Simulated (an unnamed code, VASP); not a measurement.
# GaP in two plane-wave programs, part 2 of 2

Aim: how closely do two programs agree when they are given the same cell, functional and k mesh? The cell is taken from a series of runs on this material, whose earlier steps may have relaxed, scaled, displaced or heated it; both programs get it as it stands.

VASP 6.6.1 and the unnamed code.

So far: The starting structure; VASP: zone-centre phonons, PBE.

## Step 3: unnamed code: zone-centre phonons, PBE

Level of this step: the unnamed code beside VASP: Kohn-Sham DFT, plane waves, PBE (unnamed code).

The unnamed code runs on its PAW soft_1 files.

The same cell, functional and mesh now go to the unnamed code, which takes its cutoff from its data sets.

The input, input.yaml:

```yaml
crystal:
  lattice:
    - [0.0, 2.7233599547, 2.8633903332]
    - [2.7233599547, 0.0, 2.8633903332]
    - [2.7233599547, 2.7233599547, 0.0]
  atoms:
    - { symbol: P, position: [0.75, 0.75, 0.75] }
    - { symbol: Ga, position: [0.0, 0.0, 0.0] }
kpoints:
  mp_grid: { grid: [12, 12, 12] }
hamiltonian:
  xc: pbe
  pseudopotentials: { kind: paw, paw: { folder: soft_1 } }
scf:
  occupations: { method: fixed }
output:
  eigenvalues: true
phonons:
  method: dfpt
  dielectric: true
  rigid_motions: translations
```

Launch:

```sh
> dft run input.yaml --threads 4 --pin off --max-ram 10240MiB --backend cpu --events-out ev --progress --plain --runs-dir out
```

Numbers of over 12 decimals in the logs are rounded to 6 here.

Log:

```text
Engine: dft, aarch64-unknown-linux-gnu
Pseudopotentials: kind: paw
Pseudopotential: P, paw, valence charge 5, recommended cutoff 420 eV (normal), soft_1/P.paw
Pseudopotential: Ga, paw, valence charge 13, recommended cutoff 420 eV (normal), soft_1/Ga.paw
Functional definition: PBE
  parameter kappa = 0.804
  parameter beta = 0.066725
  exchange = pbe_x(kappa = kappa, mu = beta*pi^2/3)
  correlation = pbe_c(beta = beta)
Crystal: 2 atoms, lattice volume = 42.474 Å³
Basis set: ecut = 420 eV, 837 PW (Γ), exchange–correlation on 54×54×54 points (8 copies of the dense FFT grid, shifted against one another)
Bands: 13, of which v1, the nominal top of the filled ones, is band 9 counted from 1 (8 counted from 0)
Symmetry: 8 space group operations
k-points: 868 of 1728 (irreducible under 1 space group operation, time reversal used)
Non-local potential: P, projectors of the file, l = 0: 2, l = 1: 2, l = 2: 1
Non-local potential: Ga, projectors of the file, l = 0: 2, l = 1: 2, l = 2: 3, l = 3: 1
PAW form: soft (Blöchl's): semilocal exchange-correlation on the pseudo side does not see the compensation charge
PAW one-centre angular grid: P, 110 points (default); XC on 64 Gauss nodes
PAW one-centre angular grid: Ga, 590 points (default); XC on 64 Gauss nodes
Initial density: superposition of atomic densities (chi_scale 0.1, normalization cell, long waves kept (reshape's long-wave potential 0.00 eV rms))
Initial wavefunctions: pseudopotential atomic-orbital guess
Functional: x = pbe(κ = 0.804, μ = 0.219515), c = pbe(β = 0.066725)
SCF iter   1: F=—  HF=-4539.680476 eV  |F-HF|=—  |Δ(HF+E_count)|=         —  Δρ=4.46e-2  dr2=6.70e-1  ethr=3.10e-3  ⟨swp⟩=5.0  Hψ=60511  notcnv=0  defer=1703
preconditioner: auto → none  [insulator: Δε(μ)=1.467 eV  Ē_g=15.135 eV  n_scr=14 (ndim 8)  ℏωp=24.2 eV  f_vac=0.000  ε∞_Penn≈3.6]
SCF iter   2: F=—  HF=-4539.552526 eV  |F-HF|=—  |Δ(HF+E_count)|=   1.28e-1  Δρ=2.09e-2  dr2=1.01e-1  ethr=3.10e-3  ⟨swp⟩=2.1  Hψ=20765  notcnv=0  defer=1637
SCF iter   3: F=—  HF=-4539.548907 eV  |F-HF|=—  |Δ(HF+E_count)|=   3.62e-3  Δρ=5.65e-3  dr2=1.36e-2  ethr=5.62e-4  ⟨swp⟩=3.0  Hψ=20841  notcnv=0  defer=1727
SCF iter   4: F=—  HF=-4539.545359 eV  |F-HF|=—  |Δ(HF+E_count)|=   3.55e-3  Δρ=2.03e-3  dr2=7.19e-4  ethr=7.55e-5  ⟨swp⟩=2.2  Hψ=20987  notcnv=0  defer=1735
SCF iter   5: F=—  HF=-4539.544982 eV  |F-HF|=—  |Δ(HF+E_count)|=   3.77e-4  Δρ=4.28e-4  dr2=3.25e-5  ethr=3.99e-6  ⟨swp⟩=2.0  Hψ=20833  notcnv=0  defer=1735
SCF iter   6: F=—  HF=-4539.545001 eV  |F-HF|=—  |Δ(HF+E_count)|=   1.96e-5  Δρ=4.05e-5  dr2=3.12e-7  ethr=1.80e-7  ⟨swp⟩=2.8  Hψ=18625  notcnv=0  defer=329
SCF iter   7: F=—  HF=-4539.545001 eV  |F-HF|=—  |Δ(HF+E_count)|=   2.59e-7  Δρ=5.67e-6  dr2=1.04e-8  ethr=1.73e-9  ⟨swp⟩=2.0  Hψ=19085  notcnv=0  defer=8
SCF iter   8: F=-4539.545001 eV  HF=-4539.545001 eV  |F-HF|=4.91e-11  |Δ(HF+E_count)|=   2.45e-8  Δρ=2.61e-7  dr2=2.07e-11  ethr=1.00e-12  ⟨swp⟩=8.1  Hψ=90326  notcnv=0
SCF 1 converged in 8 iterations: F = -4539.545001 eV  dr2 = 2.07e-11
  greatest PAW one-centre occupation: 0.994 electrons in one spin orbital (limit 2), on the Ga atom at site 1 (counted from 0), in its partial waves of l = 2
NSCF: frozen V_eff on 3 k-points
DFPT response loops at Γ: preconditioner auto → none (the input reference at scf.mixing.eps_inf says where Resta's filter doesn't serve); β = 0.50; Broyden in place of MSR1
── the response to a field inside a basis, on 14×14×14 k-points: an SCF that follows is theirs, and a resumed run solves both again ──
Bands: 10, of which v1, the nominal top of the filled ones, is band 9 counted from 1 (8 counted from 0)
k-points: 735
Initial density: handed on by an earlier stage of this run
Initial wavefunctions: pseudopotential atomic-orbital guess (no wavefunctions were taken with the density)
Eigensolver: Dense (735 Hₖ)
SCF iter   1: F=—  HF=-4539.544547 eV  |F-HF|=—  |Δ(HF+E_count)|=         —  Δρ=1.99e-4  dr2=6.54e-6  ethr=1.00e-1
preconditioner: auto → none  [insulator: Δε(μ)=1.405 eV  Ē_g=12.974 eV  n_scr=14 (ndim 8)  ℏωp=24.2 eV  f_vac=0.011  ε∞_Penn≈4.5]
SCF iter   2: F=—  HF=-4539.544546 eV  |F-HF|=—  |Δ(HF+E_count)|=   9.79e-7  Δρ=1.53e-4  dr2=4.07e-6  ethr=3.63e-8
SCF iter   3: F=—  HF=-4539.544547 eV  |F-HF|=—  |Δ(HF+E_count)|=   1.10e-6  Δρ=3.68e-5  dr2=5.97e-7  ethr=2.26e-8
SCF iter   4: F=-4539.544547 eV  HF=-4539.544547 eV  |F-HF|=7.86e-9  |Δ(HF+E_count)|=   7.54e-7  Δρ=5.87e-6  dr2=1.20e-8  ethr=3.32e-9
SCF 1 converged in 4 iterations: F = -4539.544547 eV  dr2 = 1.20e-8
DFPT response loops at Γ: mixed as the last ones told, above
WARN: field response: ε∞ stands inside a basis, on 14×14×14 points; the force constants stand on the 12×12×12 k-mesh, whose period is 11.57 times the interband length at k = (0.0000, 0.0000, 0.0000), direct gap 1.318 eV, under 14: take them and everything formed from them as unconverged, and compare with a denser kpoints.mp_grid
SCF converged after 8 iterations
Free energy (F): -4539.545001 eV
Harris-Foulkes:  -4539.545001 eV  (|F-HF|=4.91e-11)
Internal energy: -4539.545001 eV  (E = F + TS)
E sigma→0 (E₀):  -4539.545001 eV
Fermi energy:    6.578807 eV
--- Per-component energies (eV) ---
  E_band       = -67.117795
  E_kinetic    = 179.319347
  E_local      = -1706.947979  (includes V_loc(G=0)·N_el)
  E_nonlocal   = -60.335256
  E_hartree    = 1026.326083
  E_xc         = -135.632897
  E_vxc        = -116.220453  (∫ρ·V_xc dr)
  E_paw        = -2550.160315  (= ΣΔE_a)
  E_vpaw       = -415.585451  (= ΣTr[D̂ρ^β])
  E_aug_tail   = -0.000217  (compensation charges beyond the density's cutoff)
  E_ewald      = -1292.113767
  E_smearing   = -0.000000  (= −TS)
  E_closure    = 0.000000  (closes the sum)
  Σ components = -4539.545001   (vs F -4539.545001, Δ=0.00e0)
--- Band table (eV; the first three rows and the last of 868) ---
  k-point 0: bands = [... 5 lower, -5.6543, 6.2845, 6.5788, 6.5788, 7.8964, 10.3556, 10.3556, 10.4679]
  k-point 1: bands = [... 5 lower, -5.5692, 5.5431, 6.2894, 6.4869, 8.4609, 10.4525, 10.5169, 10.6763]
  k-point 2: bands = [... 5 lower, -5.3201, 4.1240, 6.0121, 6.2682, 8.6637, 10.8559, 10.8970, 11.3996]
  k-point 867: bands = [... 5 lower, -3.7401, 0.1207, 5.2322, 5.6380, 7.9618, 11.0909, 11.3896, 14.6815]
--- Phonons (Γ-DFPT): 4 representative perturbations + reference, on 868 of 1728 k-points (Σ response iterations 12) ---
  k mesh reduced under 1 symmetry operation, with k and −k counted as one. Each operation leaves every solved perturbation unchanged. A smaller set is not considered because the run solves the response to a homogeneous field
  ASR residual: 1.852e-4 → 0.000e0 eV/Å²; symmetrization residual: 3.455e-6 eV/Å²
  ASR residual per site (eV/Å²): 6.09e-5 1.85e-4
  Γ frequencies (cm⁻¹): 0.00 0.00 0.00 336.05 336.05 336.25
  ε∞ (high-frequency dielectric tensor):
       10.748158     0.000000     0.000000
        0.000000    10.748158     0.000000
        0.000000     0.000000    11.192037
  ε⁰ (static dielectric tensor: ions relaxed, cell fixed):
       12.972845     0.000000    -0.000000
        0.000000    12.972845     0.000000
       -0.000000     0.000000    13.916729
  ε⁰ − ε∞ (ionic part):
        2.224687     0.000000    -0.000000
        0.000000     2.224687     0.000000
       -0.000000     0.000000     2.724692
  softest optical mode at Γ: 336.05 cm⁻¹; the repairs (sum rule, projections) moved no ω² at Γ by more than (0.95 cm⁻¹)²
  Born effective charges Z* (e; rows j = field, columns β = displacement):
    site 0:
        -2.15655    0.00000   -0.00000
         0.00000   -2.15655   -0.00000
         0.00000   -0.00000   -2.38809
    site 1:
         2.15655    0.00000    0.00000
         0.00000    2.15655    0.00000
        -0.00000    0.00000    2.38809
  Z* charge neutrality: 2.024e-3 e pre-enforcement
  solved inside a basis spanned on kpoints, on 14×14×14 k-points transformed towards the longest dipole: ε∞ is read to err by 3.1e-2, Z* by 1.5e-2 e (field_mesh: kpoints solves on kpoints); Z* is corrected for what the basis lacks
  optical modes at Γ without the LO–TO term, one row a degenerate level:
      ω (cm⁻¹)  modes    IR ((D/Å)²/amu)
        336.05      2            10.0059
        336.25      1             6.1349
  optical modes at Γ + LO–TO along q̂ = [1.0000, 0.0000, 0.0000]:
      ω (cm⁻¹)  modes    IR ((D/Å)²/amu)
        336.05      1             5.0030
        336.25      1             6.1349
        369.19      1             5.0030
  optical modes at Γ + LO–TO along q̂ = [0.0000, 1.0000, 0.0000]:
      ω (cm⁻¹)  modes    IR ((D/Å)²/amu)
        336.05      1             5.0030
        336.25      1             6.1349
        369.19      1             5.0030
  optical modes at Γ + LO–TO along q̂ = [0.0000, 0.0000, 1.0000]:
      ω (cm⁻¹)  modes    IR ((D/Å)²/amu)
        336.05      2            10.0059
        374.96      1             6.1349
```

The job ended after 2.1 min (4 threads of Arm Neoverse V1, shared host; peak memory 2 GiB).

In the SCF lines HF is the Harris–Foulkes energy and dr2 the Hartree energy of the density residual, in eV; the loop may stop once dr2 is under the threshold and the program's other checks hold. Hψ counts applications of the Hamiltonian.

## Step 4: Differences

Known differences besides the potentials themselves: fixed occupations in the unnamed code, narrow Gaussian smearing in VASP; VASP's response is taken on the typed mesh, the unnamed code refines its own for the field response alone; the cutoff is 420 eV in the unnamed code and 500 eV in VASP. Total energies have different zeros and are not compared.

Compared:

```tsv
quantity	unnamed code	VASP	difference
ε∞ xx	10.75	10.97	-1.99 %
ε∞ yy	10.75	10.97	-1.99 %
ε∞ zz	11.19	11.32	-1.14 %
Born charge of P1 (mean of the diagonal) (e)	-2.23	-2.26	+0.03
Born charge of Ga2 (mean of the diagonal) (e)	2.23	2.26	-0.03
optical mode 1 to 2 (cm⁻¹)	336.1	335.0	+0.31 %
optical mode 3 (cm⁻¹)	336.2	335.1	+0.36 %
```

Modes are paired by rising frequency, not by their patterns, so a pair may set unlike modes beside each other; they are those without the splitting of longitudinal modes.

## Step 5: What came out

| Property | Result |
| --- | --- |
| r.m.s. difference of the optical zone-centre modes, each program's sorted by frequency (zone-centre phonons, PBE) | 1.1 cm⁻¹ |
| difference in ε∞ xx (zone-centre phonons, PBE) | -2.0 % |

In words: The r.m.s. difference of the optical zone-centre modes, each program's sorted by frequency is 1.1 cm⁻¹ (zone-centre phonons, PBE). Among the rows given in per cent, the largest difference of the zone-centre phonons, PBE pair is in ε∞ xx, -2.0 %. Such differences can come from data sets, numerical settings and the points named under the comparisons, not from the functional's error against experiment.

[Lines on the potential files, build, host, timing and source positions are cut from VASP's logs without a mark.]

[Logs are printed without paths, hosts, clocks, repeated set-up lines and the standing remarks that a program may print on its own settings, such as how far it seeks lower states.]

[Hosts, paths, dates, database ids (printed as entryN), source tags and the programs' standing remarks are cut or masked in the printed files.]

[VASP runs that did not converge can be left out without a line of their own.]
